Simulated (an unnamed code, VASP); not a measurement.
# Cross-check of Si8S15O (O_S) between VASP and the unnamed code

One calculation is typed for both programs; each brings its own data sets. How far apart do they land? The cell is taken from a series of runs on this material, whose earlier steps may have relaxed, scaled, displaced or heated it; both programs get it as it stands.

Program: the unnamed code. Level of theory: plane waves, with VASP 6.6.1 beside it; HSE06. Results are calculated unless marked as measured.

## Step 1: The starting structure

The cell holds 24 atoms: 8 Si, 15 S and 1 O. Cell: a = 10.957 Å, b = 8.154 Å, c = 11.184 Å, α = 66.9°, β = 43.2°, γ = 69.9°. It derives from SiS2 (SiS2 (Ibam)). Nearest the centre at fractional (0.548, 0.504, 0.608): O24 at 0.59 Å, Si7 at 1.89 Å, Si2 at 2.23 Å, S21 at 3.13 Å, S19 at 3.22 Å, S22 at 3.22 Å, S23 at 3.27 Å, S11 at 3.31 Å.

Structure file:

```
Si S O
1.0
     0.00000    9.45140    5.54378
     5.97958    0.00000    5.54378
     5.97958    9.45140    0.00000
Si S O
8 15 1
Direct
  0.11160 0.13825 0.37850
  0.39004 0.37847 0.61630
  0.62503 0.62466 0.85380
  0.88177 0.86340 0.14604
  0.13928 0.12082 0.88883
  0.37451 0.37370 0.10474
  0.62410 0.61264 0.38200
  0.86039 0.88764 0.62921
  0.98971 0.01327 0.88434
  0.31463 0.15825 0.09514
  0.48601 0.51631 0.35618
  0.84024 0.68485 0.56877
  0.17156 0.35303 0.38818
  0.64553 0.82772 0.91361
  0.03003 0.97230 0.15153
  0.11643 0.88206 0.53257
  0.42665 0.09142 0.67509
  0.63740 0.36189 0.99511
  0.91111 0.57600 0.19048
  0.10840 0.40815 0.84119
  0.37389 0.62467 0.94293
  0.59441 0.89443 0.35447
  0.84424 0.15514 0.49667
  0.51880 0.48396 0.58851
```

## Step 2: VASP: single point, HSE06

With cell and atoms fixed, the geometry can't cause a difference; cores, projectors, grids and the points listed under the comparison can.

Lines of VASP's logs that name or quote its potential files are left out.

The run reads the wave functions of an earlier VASP run, which isn't shown here.

Contents of INCAR:

```
SYSTEM = Si8S15O
PREC = Accurate
ENCUT = 520
EDIFF = 1E-06
NELM = 100
ISMEAR = 0
SIGMA = 0.01
LREAL = Auto
ALGO = Normal
LHFCALC = .TRUE.
AEXX = 0.25
GGA = PE
HFSCREEN = 0.208
LASPH = .TRUE.
NBANDS = 88
PRECFOCK = Fast
LORBIT = 11
LWAVE = .FALSE.
LCHARG = .FALSE.
ISIF = 2
```

Contents of POSCAR:

```
Si8S15O
1.0
    0.0000000000      9.4513999477      5.5437829230
    5.9795771381      0.0000000000      5.5437829230
    5.9795771381      9.4513999477      0.0000000000
Si S O
8 15 1
Direct
    0.1115992832      0.1382496877      0.3785007876
    0.3900440513      0.3784695832      0.6163040411
    0.6250345395      0.6246626980      0.8538041045
    0.8817719864      0.8634038621      0.1460393585
    0.1392770677      0.1208229059      0.8888330170
    0.3745088493      0.3737041362      0.1047426561
    0.6241014829      0.6126359204      0.3819984298
    0.8603856773      0.8876441430      0.6292108955
    0.9897091740      0.0132741008      0.8843433235
    0.3146304095      0.1582482664      0.0951367623
    0.4860079590      0.5163067229      0.3561782639
    0.8402431605      0.6848516335      0.5687673782
    0.1715620919      0.3530333484      0.3881750524
    0.6455325198      0.8277176034      0.9136085121
    0.0300325643      0.9722961403      0.1515277719
    0.1164267559      0.8820611293      0.5325661139
    0.4266489944      0.0914163527      0.6750870198
    0.6373974283      0.3618907458      0.9951112140
    0.9111094647      0.5759985544      0.1904792126
    0.1083957307      0.4081511307      0.8411875035
    0.3738926883      0.6246725076      0.9429261280
    0.5944065432      0.8944313709      0.3544721168
    0.8442431625      0.1551383767      0.4966709260
    0.5187971643      0.4839611949      0.5885133313
```

Contents of KPOINTS:

```
Automatic mesh
0
Gamma
1 1 1
0 0 0
```

PAW data sets: Si, S and O (PBE family, release 64).

Command:

```
export OMP_NUM_THREADS=3
mpirun -np 1 vasp_gam
```

Numbers of over 12 decimals in the logs are rounded to 6 here.

What it wrote:

```text
[banner, memory and clock lines left out]
running    1 mpi-ranks, on    1 nodes
 distrk:  each k-point on    1 cores,    1 groups
 distr:  one band on    1 cores,    1 groups
 Offloading initialized ...    1 GPUs detected
 POSCAR found type information on POSCAR SiS O
 POSCAR found :  3 types and      24 ions
 LDA part: xc-table for (Slater+PW92), standard interpolation
 found WAVECAR, reading the header
 POSCAR, INCAR and KPOINTS ok, starting setup
 FFT: planning ... GRIDC
 FFT: planning ... GRID_SOFT
 FFT: planning ... GRID
 reading WAVECAR
 the WAVECAR file was read successfully
 initial charge from wavefunction
 entering main loop
       N       E                     dE             d eps       ncg     rms          rms(c)
DAV:   1    -0.155628975019E+03   -0.15563E+03   -0.28393E+00   216   0.536E+00    0.782E+00
DAV:   2    -0.155663274007E+03   -0.34299E-01   -0.28412E-01   208   0.146E+00    0.572E+00
DAV:   3    -0.155653861748E+03    0.94123E-02   -0.18834E-02   224   0.495E-01    0.349E+00
DAV:   4    -0.155652267870E+03    0.15939E-02   -0.13425E-02   208   0.340E-01    0.202E+00
DAV:   5    -0.155651655553E+03    0.61232E-03   -0.85467E-04   216   0.935E-02    0.116E+00
DAV:   6    -0.155651338806E+03    0.31675E-03   -0.57700E-04   208   0.845E-02    0.649E-01
DAV:   7    -0.155651287265E+03    0.51540E-04   -0.15383E-04   216   0.348E-02    0.373E-01
DAV:   8    -0.155651258798E+03    0.28467E-04   -0.12467E-05   240   0.178E-02    0.216E-01
DAV:   9    -0.155651252460E+03    0.63388E-05   -0.26766E-05   208   0.148E-02    0.122E-01
DAV:  10    -0.155651251119E+03    0.13402E-05   -0.22833E-06   168   0.482E-03    0.691E-02
DAV:  11    -0.155651250717E+03    0.40185E-06   -0.12472E-06   144   0.422E-03
   1 F= -.15565125E+03 E0= -.15565125E+03  d E =-.107217E-58
```

Parts of OUTCAR (step 2):

```text
ion  position               nearest neighbor table
   1  0.112  0.138  0.379-  13 2.13  23 2.14  16 2.14  10 2.14   6 2.77   8 2.78
   2  0.390  0.378  0.616-  24 1.68  20 2.13  17 2.15  11 2.15   7 2.60   5 2.83
   3  0.625  0.625  0.854-  18 2.14  21 2.14  12 2.14  14 2.14   8 2.77   6 2.78
   4  0.882  0.863  0.146-   9 2.15  15 2.15  22 2.15  19 2.15   7 2.83   5 2.85
   5  0.139  0.121  0.889-   9 2.14  15 2.15  20 2.15  17 2.15   2 2.83   4 2.85
   6  0.375  0.374  0.105-  18 2.14  21 2.14  10 2.14  13 2.14   1 2.77   3 2.78
   7  0.624  0.613  0.382-  24 1.68  22 2.13  19 2.15  11 2.15   2 2.60   4 2.83
   8  0.860  0.888  0.629-  14 2.13  23 2.14  16 2.14  12 2.14   3 2.77   1 2.78
   9  0.990  0.013  0.884-   5 2.14   4 2.15
  10  0.315  0.158  0.095-   6 2.14   1 2.14
  11  0.486  0.516  0.356-   2 2.15   7 2.15
  12  0.840  0.685  0.569-   3 2.14   8 2.14
  13  0.172  0.353  0.388-   1 2.13   6 2.14
  14  0.646  0.828  0.914-   8 2.13   3 2.14
  15  0.030  0.972  0.152-   5 2.15   4 2.15
  16  0.116  0.882  0.533-   1 2.14   8 2.14
  17  0.427  0.091  0.675-   2 2.15   5 2.15
  18  0.637  0.362  0.995-   6 2.14   3 2.14
  19  0.911  0.576  0.190-   7 2.15   4 2.15
  20  0.108  0.408  0.841-   2 2.13   5 2.15
  21  0.374  0.625  0.943-   3 2.14   6 2.14
  22  0.594  0.894  0.354-   7 2.13   4 2.15
  23  0.844  0.155  0.497-   8 2.14   1 2.14
  24  0.519  0.484  0.589-   2 1.68   7 1.68

  LATTYP: Found a face centered orthorhombic cell.
 ALAT       =    11.0875658460
 B/A-ratio  =     1.0786095381
 C/A-ratio  =     1.7048647249

 Subroutine GETGRP returns: Found  1 space group operations
 (whereof  1 operations were pure point group operations)

The static configuration has the point symmetry C_1 .

 Found      1 irreducible k-points:

   k-points           NKPTS =      1   k-points in BZ     NKDIM =      1   number of bands    NBANDS=     88

   dimension x,y,z NGX =    84 NGY =   64 NGZ =   84
   dimension x,y,z NGXF=   168 NGYF=  128 NGZF=  168

   ENCUT  =  520.0 eV  38.22 Ry    6.18 a.u.  20.37 15.16 20.80*2*pi/ulx,y,z

   NELECT =     128.0000    total number of electrons

 k-points in reciprocal lattice and weights: Automatic mesh
   0.00000000  0.00000000  0.00000000       1.000

  exchange ACFDT corr.  =         0.00000000  see jH, gK, PRB 81, 115126

 average (electrostatic) potential at core
       1 -84.4815       2 -84.5954       3 -84.4888       4 -84.6189       5 -84.6179
       6 -84.4880       7 -84.5964       8 -84.4817       9 -85.5575      10 -85.5797
      11 -85.4124      12 -85.5800      13 -85.5739      14 -85.5730      15 -85.6266
      16 -85.5206      17 -85.6804      18 -85.5021      19 -85.6815      20 -85.6555
      21 -85.5378      22 -85.6561      23 -85.5262      24 -67.6145

 E-fermi :   0.7856

 k-point     1 :       0.0000    0.0000    0.0000
  band No.  band energies     occupation
    ...
     60      -0.0310      2.00000
     61       0.0119      2.00000
     62       0.0169      2.00000
     63       0.1084      2.00000
     64       0.6713      2.00000
     65       4.9142      0.00000
     66       5.4108      0.00000
     67       5.4835      0.00000
     68       5.5704      0.00000
     69       5.7557      0.00000
    ...

  Total        2.9348868     -1.5022434    -10.9711403     -0.0801506      0.0568407      0.0274086
  in kB        7.5041085     -3.8410332    -28.0517220     -0.2049343      0.1453340      0.0700801
  external PRESSURE =      -8.1295489 kB  Pullay stress =       0.0000000 kB

  energy-cutoff  :      520.00
  volume of cell :      626.62
      direct lattice vectors                 reciprocal lattice vectors
     0.000000000  9.451399948  5.543782923    -0.083617953  0.052902216  0.090191122
     5.979577138  0.000000000  5.543782923     0.083617953 -0.052902216  0.090191122
     5.979577138  9.451399948  0.000000000     0.083617953  0.052902216 -0.090191122

 POSITION                                       TOTAL-FORCE (eV/Angst)
 -----------------------------------------------------------------------------------
      3.08995      4.63213      1.38511         0.003982      0.013595      0.001604
      5.94833      9.51140      4.26047         0.040405      0.077073      0.077169
      8.84061     13.97710      6.92805        -0.020806     -0.004831      0.000461
      6.03604      9.71426      9.67488         0.001807     -0.008204      0.015840
      6.03732      9.71708      1.44194        -0.002065     -0.006680     -0.013498
      2.86091      4.52960      4.14793        -0.016684     -0.005794     -0.001119
      5.94749      9.50905      6.85620         0.045714      0.078937     -0.083624
      9.07015     14.07877      9.69070         0.002607      0.018845     -0.000396
      5.36737     17.71242      5.56032         0.117173      0.351294     -0.002466
      1.51514      3.87287      2.62154         0.390371      0.184657      0.070860
      5.21709      7.95984      5.55662         0.150062      0.403834      0.001480
      7.49611     13.31712      8.45479         0.387833      0.186332     -0.072129
      4.43211      5.29030      2.90824        -0.364677     -0.136963     -0.045355
     10.41239     14.73607      8.16738        -0.363553     -0.136402      0.050173
      6.71999      1.71600      5.55669        -0.164878     -0.412445     -0.000350
      8.45887      6.13389      5.53540         0.121216     -0.374817      0.000348
      4.58337     10.41295      2.87204         0.385048     -0.217445     -0.001291
      8.11430     15.42949      5.53984         0.132317     -0.368755     -0.001048
      4.58321     10.41156      8.24420         0.383675     -0.219589     -0.003182
      7.47052      8.97489      2.86362        -0.364058      0.114760      0.007904
      9.37358     12.44578      5.53583        -0.149029      0.401565      0.002248
      7.46791      8.96823      8.25379        -0.364972      0.119466     -0.009570
      3.89754     12.67352      5.54035        -0.152977      0.390002      0.000450
      6.41294     10.46563      5.55907        -0.198511     -0.448436      0.005488
 -----------------------------------------------------------------------------------
    total drift:                               -0.001906     -0.002334      0.003085

  FREE ENERGIE OF THE ION-ELECTRON SYSTEM (eV)
  ---------------------------------------------------
  free  energy   TOTEN  =      -155.6512507175 eV

  energy  without entropy=     -155.6512507175  energy(sigma->0) =     -155.65125072

 total charge
# of ion       s       p       d       tot
------------------------------------------
    1        0.709   0.875   0.000   1.583
    2        0.696   0.883   0.000   1.579
    3        0.708   0.873   0.000   1.582
    4        0.708   0.862   0.000   1.570
    5        0.708   0.862   0.000   1.570
    6        0.708   0.874   0.000   1.582
    7        0.696   0.882   0.000   1.579
    8        0.709   0.875   0.000   1.583
    9        1.345   2.428   0.000   3.773
   10        1.346   2.427   0.000   3.772
   11        1.345   2.425   0.000   3.770
   12        1.346   2.426   0.000   3.772
   13        1.345   2.428   0.000   3.773
   14        1.345   2.429   0.000   3.774
   15        1.346   2.422   0.000   3.768
   16        1.345   2.432   0.000   3.777
   17        1.344   2.422   0.000   3.766
   18        1.346   2.431   0.000   3.777
   19        1.344   2.422   0.000   3.766
   20        1.343   2.427   0.000   3.770
   21        1.345   2.433   0.000   3.777
   22        1.343   2.427   0.000   3.770
   23        1.345   2.434   0.000   3.779
   24        1.576   3.590   0.000   5.166
--------------------------------------------------
tot         27.390  46.988   0.000  74.378
```

The run ends at a pressure of -0.81 GPa, with forces up to 0.49 eV/Å.

(Continued in part 2 of 2.)

[Lines on the potential files, build, host, timing and source positions are cut from VASP's logs without a mark.]

[Logs are printed without paths, hosts, clocks, repeated set-up lines and the standing remarks that a program may print on its own settings, such as how far it seeks lower states.]

[Hosts, paths, dates, database ids (printed as entryN), source tags and the programs' standing remarks are cut or masked in the printed files.]

[VASP runs that did not converge can be left out without a line of their own.]
